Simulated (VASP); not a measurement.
# HgPt (P4/mmm) in VASP: a series of runs, part 2 of 2

VASP 6.6.1. Earlier steps stand in the parts before.

## (3) Single point, r2SCAN (strain -0.030 along x and y, +0.030 along z)

Contents of POSCAR:

```
HgPt
1.0
    2.8818700000      0.0000000000      0.0000000000
    0.0000000000      2.8818700000      0.0000000000
    0.0000000000      0.0000000000      3.9397500000
Hg Pt
1 1
Direct
    0.0000000000      0.0000000000      0.0000000000
    0.5000000000      0.5000000000      0.5000000000
```

Contents of INCAR.step1:

```
SYSTEM = HgPt
PREC = Accurate
ENCUT = 520
ISMEAR = 0
SIGMA = 0.15
LREAL = .FALSE.
LASPH = .TRUE.
NELM = 60
NBANDS = 18
GGA = PE
ALGO = Normal
EDIFF = 1E-4
LWAVE = .TRUE.
LCHARG = .FALSE.
```

Contents of INCAR.step2:

```
SYSTEM = HgPt
PREC = Accurate
ENCUT = 520
EDIFF = 1E-7
ISMEAR = 0
SIGMA = 0.15
LREAL = .FALSE.
LASPH = .TRUE.
NELM = 60
ALGO = Normal
ISIF = 2
LWAVE = .FALSE.
LCHARG = .FALSE.
METAGGA = R2SCAN
LMIXTAU = .TRUE.
NBANDS = 18
ISTART = 1
```

Contents of KPOINTS:

```
regular mesh
0
G
  16 16 12
  0 0 0
```

Potentials or basis: VASP PAW PBE potentials, release 64 (Hg, Pt).

Launch:

```console
cat potpaw_PBE.64/Hg/POTCAR potpaw_PBE.64/Pt/POTCAR > POTCAR
cp INCAR.step1 INCAR
mpirun -np 1 vasp_std > vasp.out
cp INCAR.step2 INCAR
mpirun -np 1 vasp_std > vasp.out
```

OUTCAR:

```text
SYSTEM = HgPt
   PREC = Accurate
   ENCUT = 520
   EDIFF = 1E-7
   ISMEAR = 0
   LREAL = .FALSE.
   LASPH = .TRUE.
   NELM = 60
   ISIF = 2
   METAGGA = R2SCAN
   ISTART = 1

 ion  position               nearest neighbor table
   1  0.000  0.000  0.000-   2 2.83   2 2.83   2 2.83   2 2.83   2 2.83   2 2.83   2 2.83   2 2.83

   2  0.500  0.500  0.500-   1 2.83   1 2.83   1 2.83   1 2.83   1 2.83   1 2.83   1 2.83   1 2.83

  LATTYP: Found a simple tetragonal cell.
 ALAT       =     2.8818700000
 C/A-ratio  =     1.3670810966

  Lattice vectors:

 A1 = (   2.8818700000,   0.0000000000,   0.0000000000)
 A2 = (   0.0000000000,   2.8818700000,   0.0000000000)
 A3 = (   0.0000000000,   0.0000000000,   3.9397500000)

Analysis of symmetry for initial positions (statically):
=====================================================================
 Subroutine PRICEL returns:
 Original cell was already a primitive cell.

 Routine SETGRP: Setting up the symmetry group for a
 simple tetragonal supercell.

 Subroutine GETGRP returns: Found 16 space group operations
 (whereof 16 operations were pure point group operations)
 out of a pool of 16 trial point group operations.

The static configuration has the point symmetry D_4h.

Analysis of symmetry for dynamics (positions and initial velocities):
=====================================================================
 Subroutine PRICEL returns:
 Original cell was already a primitive cell.

 Routine SETGRP: Setting up the symmetry group for a
 simple tetragonal supercell.

 Subroutine GETGRP returns: Found 16 space group operations
 (whereof 16 operations were pure point group operations)
 out of a pool of 16 trial point group operations.

The dynamic configuration has the point symmetry D_4h.

 Subroutine INISYM returns: Found 16 space group operations
 (whereof 16 operations are pure point group operations),
 and found     1 'primitive' translations

----------------------------------------------------------------------------------------

                                     Primitive cell

  volume of cell :      32.7203

  direct lattice vectors                    reciprocal lattice vectors
     2.881870000  0.000000000  0.000000000     0.346996915  0.000000000  0.000000000
     0.000000000  2.881870000  0.000000000     0.000000000  0.346996915  0.000000000
     0.000000000  0.000000000  3.939750000     0.000000000  0.000000000  0.253823212

  length of vectors
     2.881870000  2.881870000  3.939750000     0.346996915  0.346996915  0.253823212

  position of ions in fractional coordinates (direct lattice)
     0.000000000  0.000000000  0.000000000
     0.500000000  0.500000000  0.500000000

  ion indices of the primitive-cell ions
   primitive index   ion index
                 1           1
                 2           2

----------------------------------------------------------------------------------------

 KPOINTS: regular mesh

Automatic generation of k-mesh.
 Grid dimensions read from file:
 generate k-points for:   16   16   12

 Generating k-lattice:

  Cartesian coordinates                     Fractional coordinates (reciprocal lattice)
     0.021687307  0.000000000  0.000000000     0.062500000  0.000000000  0.000000000
     0.000000000  0.021687307  0.000000000     0.000000000  0.062500000  0.000000000
     0.000000000  0.000000000  0.021151934     0.000000000  0.000000000  0.083333333

  Length of vectors
     0.021687307  0.021687307  0.021151934

  Shift w.r.t. Gamma in fractional coordinates (k-lattice)
     0.000000000  0.000000000  0.000000000

 Subroutine IBZKPT returns following result:
 ===========================================

 Found    315 irreducible k-points:

 Following reciprocal coordinates:
            Coordinates               Weight
  0.000000  0.000000  0.000000      1.000000
  0.062500  0.000000  0.000000      4.000000
  0.125000  0.000000  0.000000      4.000000
  0.187500  0.000000  0.000000      4.000000
  0.250000  0.000000  0.000000      4.000000
  0.312500  0.000000  0.000000      4.000000
[... 16 lines left out ...]
  0.437500  0.125000  0.000000      8.000000
  0.500000  0.125000  0.000000      4.000000
 [... further k-points ...]
   k-points           NKPTS =    315   k-points in BZ     NKDIM =    315   number of bands    NBANDS=     18
   number of dos      NEDOS =    301   number of ions     NIONS =      2
   total plane-waves  NPLWV =  17280
   dimension x,y,z NGX =    24 NGY =   24 NGZ =   30
   dimension x,y,z NGXF=    48 NGYF=   48 NGZF=   60
   ions per type =               1   1
   NGX,Y,Z   is equivalent  to a cutoff of  13.84, 13.84, 12.66 a.u.
   NGXF,Y,Z  is equivalent  to a cutoff of  27.69, 27.69, 25.32 a.u.
 SYSTEM =  HgPt
   PREC   = accura    normal or accurate (medium, high low for compatibility)
   ISTART =      1    job   : 0-new  1-cont  2-samecut
   ICHARG =      0    charge: 1-file 2-atom 10-const
   ISPIN  =      1    spin polarized calculation?
   LNONCOLLINEAR =      F non collinear calculations
   LSORBIT =      F    spin-orbit coupling
   LASPH  =      T    aspherical Exc in radial PAW
   ENCUT  =  520.0 eV  38.22 Ry    6.18 a.u.   5.36  5.36  7.33*2*pi/ulx,y,z
   NELM   =     60;   NELMIN=  2; NELMDL=  0     # of ELM steps
   EDIFF  = 0.1E-06   stopping-criterion for ELM
   LREAL  =      F    real-space projection
   EDIFFG = 0.1E-05   stopping-criterion for IOM
   NSW    =      0    number of steps for IOM
   IBRION =     -1    ionic relax: 0-MD 1-quasi-New 2-CG
   NFREE  =      0    steps in history (QN), initial steepest desc. (CG)
   ISIF   =      2    stress and relaxation
   ISYM   =      2    0-nonsym 1-usesym 2-fastsym
   POTIM  = 0.5000    time-step for ionic-motion
   TEBEG  =    0.0;   TEEND  =   0.0 temperature during run
   PSTRESS=    0.0 pullay stress
   NELECT =      22.0000    total number of electrons
   NUPDOWN=      -1.0000    fix difference up-down
   EMIN   =  10.00;   EMAX   =-10.00  energy-range for DOS
   EFERMI =   0.00;   METHOD = LEGACY
   ISMEAR =     0;   SIGMA  =   0.15  broadening in eV -4-tet -1-fermi 0-gaus
   EFERMI_NEDOS =   21; number of points for ismear=-14 and -15
   IALGO  =     38    algorithm
   IMIX   =      4    mixing-type and parameters
     AMIX     =   0.40;   BMIX     =  1.00
     AMIX_MAG =   1.60;   BMIX_MAG =  1.00
  volume/ion in A,a.u.               =      16.36       110.40
  Fermi-wavevector in a.u.,A,eV,Ry     =   1.434201  2.710246 27.986252  2.056931
  Thomas-Fermi vector in A             =   2.553635
   LORBIT       =      0    0 simple, 1 ext, 2 COOP (PROOUT), +10 PAW based schemes
   METAGGA = R2SCAN    functional components
   LHFCALC =     F    Hartree Fock is set to
   AEXX    =    0.0000 exact exchange contribution
   IVDW    =     0    specifies the selected vdW correction
   LEPSILON=     F    determine dielectric tensor
   LRPA    =     F    only Hartree local field effects (RPA)
 non-spin polarized calculation
 Gauss-broadening in eV      SIGMA  =   0.15
  energy-cutoff  :      520.00
  volume of cell :       32.72
 maximum number of plane-waves:       899
 NGX is ok and might be reduce to    24
   NGX = 11   NGY = 11   NGZ = 15

 number of electron      22.0000005 magnetization

 Free energy of the ion-electron system (eV)
  ---------------------------------------------------
  ext. energy  EPLUGINS =         0.00000000
  ---------------------------------------------------
  free energy    TOTEN  =      -100.67721724 eV

  energy without entropy =     -100.67078561  energy(sigma->0) =     -100.67400143

 E-fermi :   7.7990     XC(G=0): -13.9808

 val. band max:        7.7898856760   @ k =   0.3750   0.1875   0.5000
 cond. band min:       7.8101104125   @ k =   0.3750   0.3125   0.3333
 fundamental gap:      0.0202247365
 Fermi energy:         7.7990291096

 k-point     1 :       0.0000    0.0000    0.0000
  band No.  band energies     occupation
      1      -3.5292      2.00000
      2      -1.8127      2.00000
      3      -1.5061      2.00000
      4       0.2515      2.00000
      5       0.2515      2.00000
      6       0.9932      2.00000
[... 10 lines left out ...]
     17      25.3607      0.00000
     18      27.2665      0.00000
[... 463 lines left out ...]
 k-point    24 :       0.5000    0.1250    0.0000
  band No.  band energies     occupation
      1      -0.9612      2.00000
      2      -0.8454      2.00000
      3      -0.4481      2.00000
      4      -0.2071      2.00000
      5       0.2259      2.00000
      6       2.2341      2.00000
[... 10 lines left out ...]
     17      21.9523      0.00000
     18      22.8292      0.00000

 [... further k-points ...]

------------------------ aborting loop because EDIFF is reached ----------------------------------------

  FORCE on cell =-STRESS in cart. coord.  units (eV):
  Direction    XX          YY          ZZ          XY          YZ          ZX
  --------------------------------------------------------------------------------------
  -------------------------------------------------------------------------------------
  Total        3.6154942      3.6154942      3.0422529      0.0000000      0.0000000      0.0000000
  in kB      177.0356865    177.0356865    148.9664470      0.0000000      0.0000000      0.0000000
  external PRESSURE =     167.6792733 kB  Pullay stress =       0.0000000 kB

 VOLUME and BASIS-vectors are now :
 -----------------------------------------------------------------------------
  energy-cutoff  :      520.00
  volume of cell :       32.72
      direct lattice vectors                 reciprocal lattice vectors
     2.881870000  0.000000000  0.000000000     0.346996915  0.000000000  0.000000000
     0.000000000  2.881870000  0.000000000     0.000000000  0.346996915  0.000000000
     0.000000000  0.000000000  3.939750000     0.000000000  0.000000000  0.253823212

 POSITION                                       TOTAL-FORCE (eV/Angst)
 -----------------------------------------------------------------------------------
      0.00000      0.00000      0.00000         0.000000      0.000000      0.000000
      1.44094      1.44094      1.96988         0.000000      0.000000      0.000000
 -----------------------------------------------------------------------------------
    total drift:                                0.000000      0.000000     -0.000000

  FREE ENERGIE OF THE ION-ELECTRON SYSTEM (eV)
  ---------------------------------------------------
  free  energy   TOTEN  =      -100.6772172449 eV

  energy  without entropy=     -100.6707856120  energy(sigma->0) =     -100.67400143
```

It took 2.8 min on 1 thread of Intel Xeon 6975P-C (Granite Rapids), shared host; peak memory 0.31 GiB.

What came out:

```yaml
Free_energy: -100.6772 eV
Pressure: 16.8 GPa
Band_gap_on_the_k_mesh: zero (bands 11 and 12 overlap by 4.40 eV)
```

Stress tensor (GPa, compression positive):
```
17.70  0.00  0.00
 0.00 17.70  0.00
 0.00  0.00 14.90
```

Caveat: the cell differs from its parent crystal (strain -0.030 along x and y, +0.030 along z); the cell stands under pressure; the PAW data sets were made with another functional, which shifts forces and pressure a little; spin-orbit coupling is left out, which moves the levels of the heavy elements.

The gap in the log of VASP goes by the Fermi energy; the results here count the filled bands.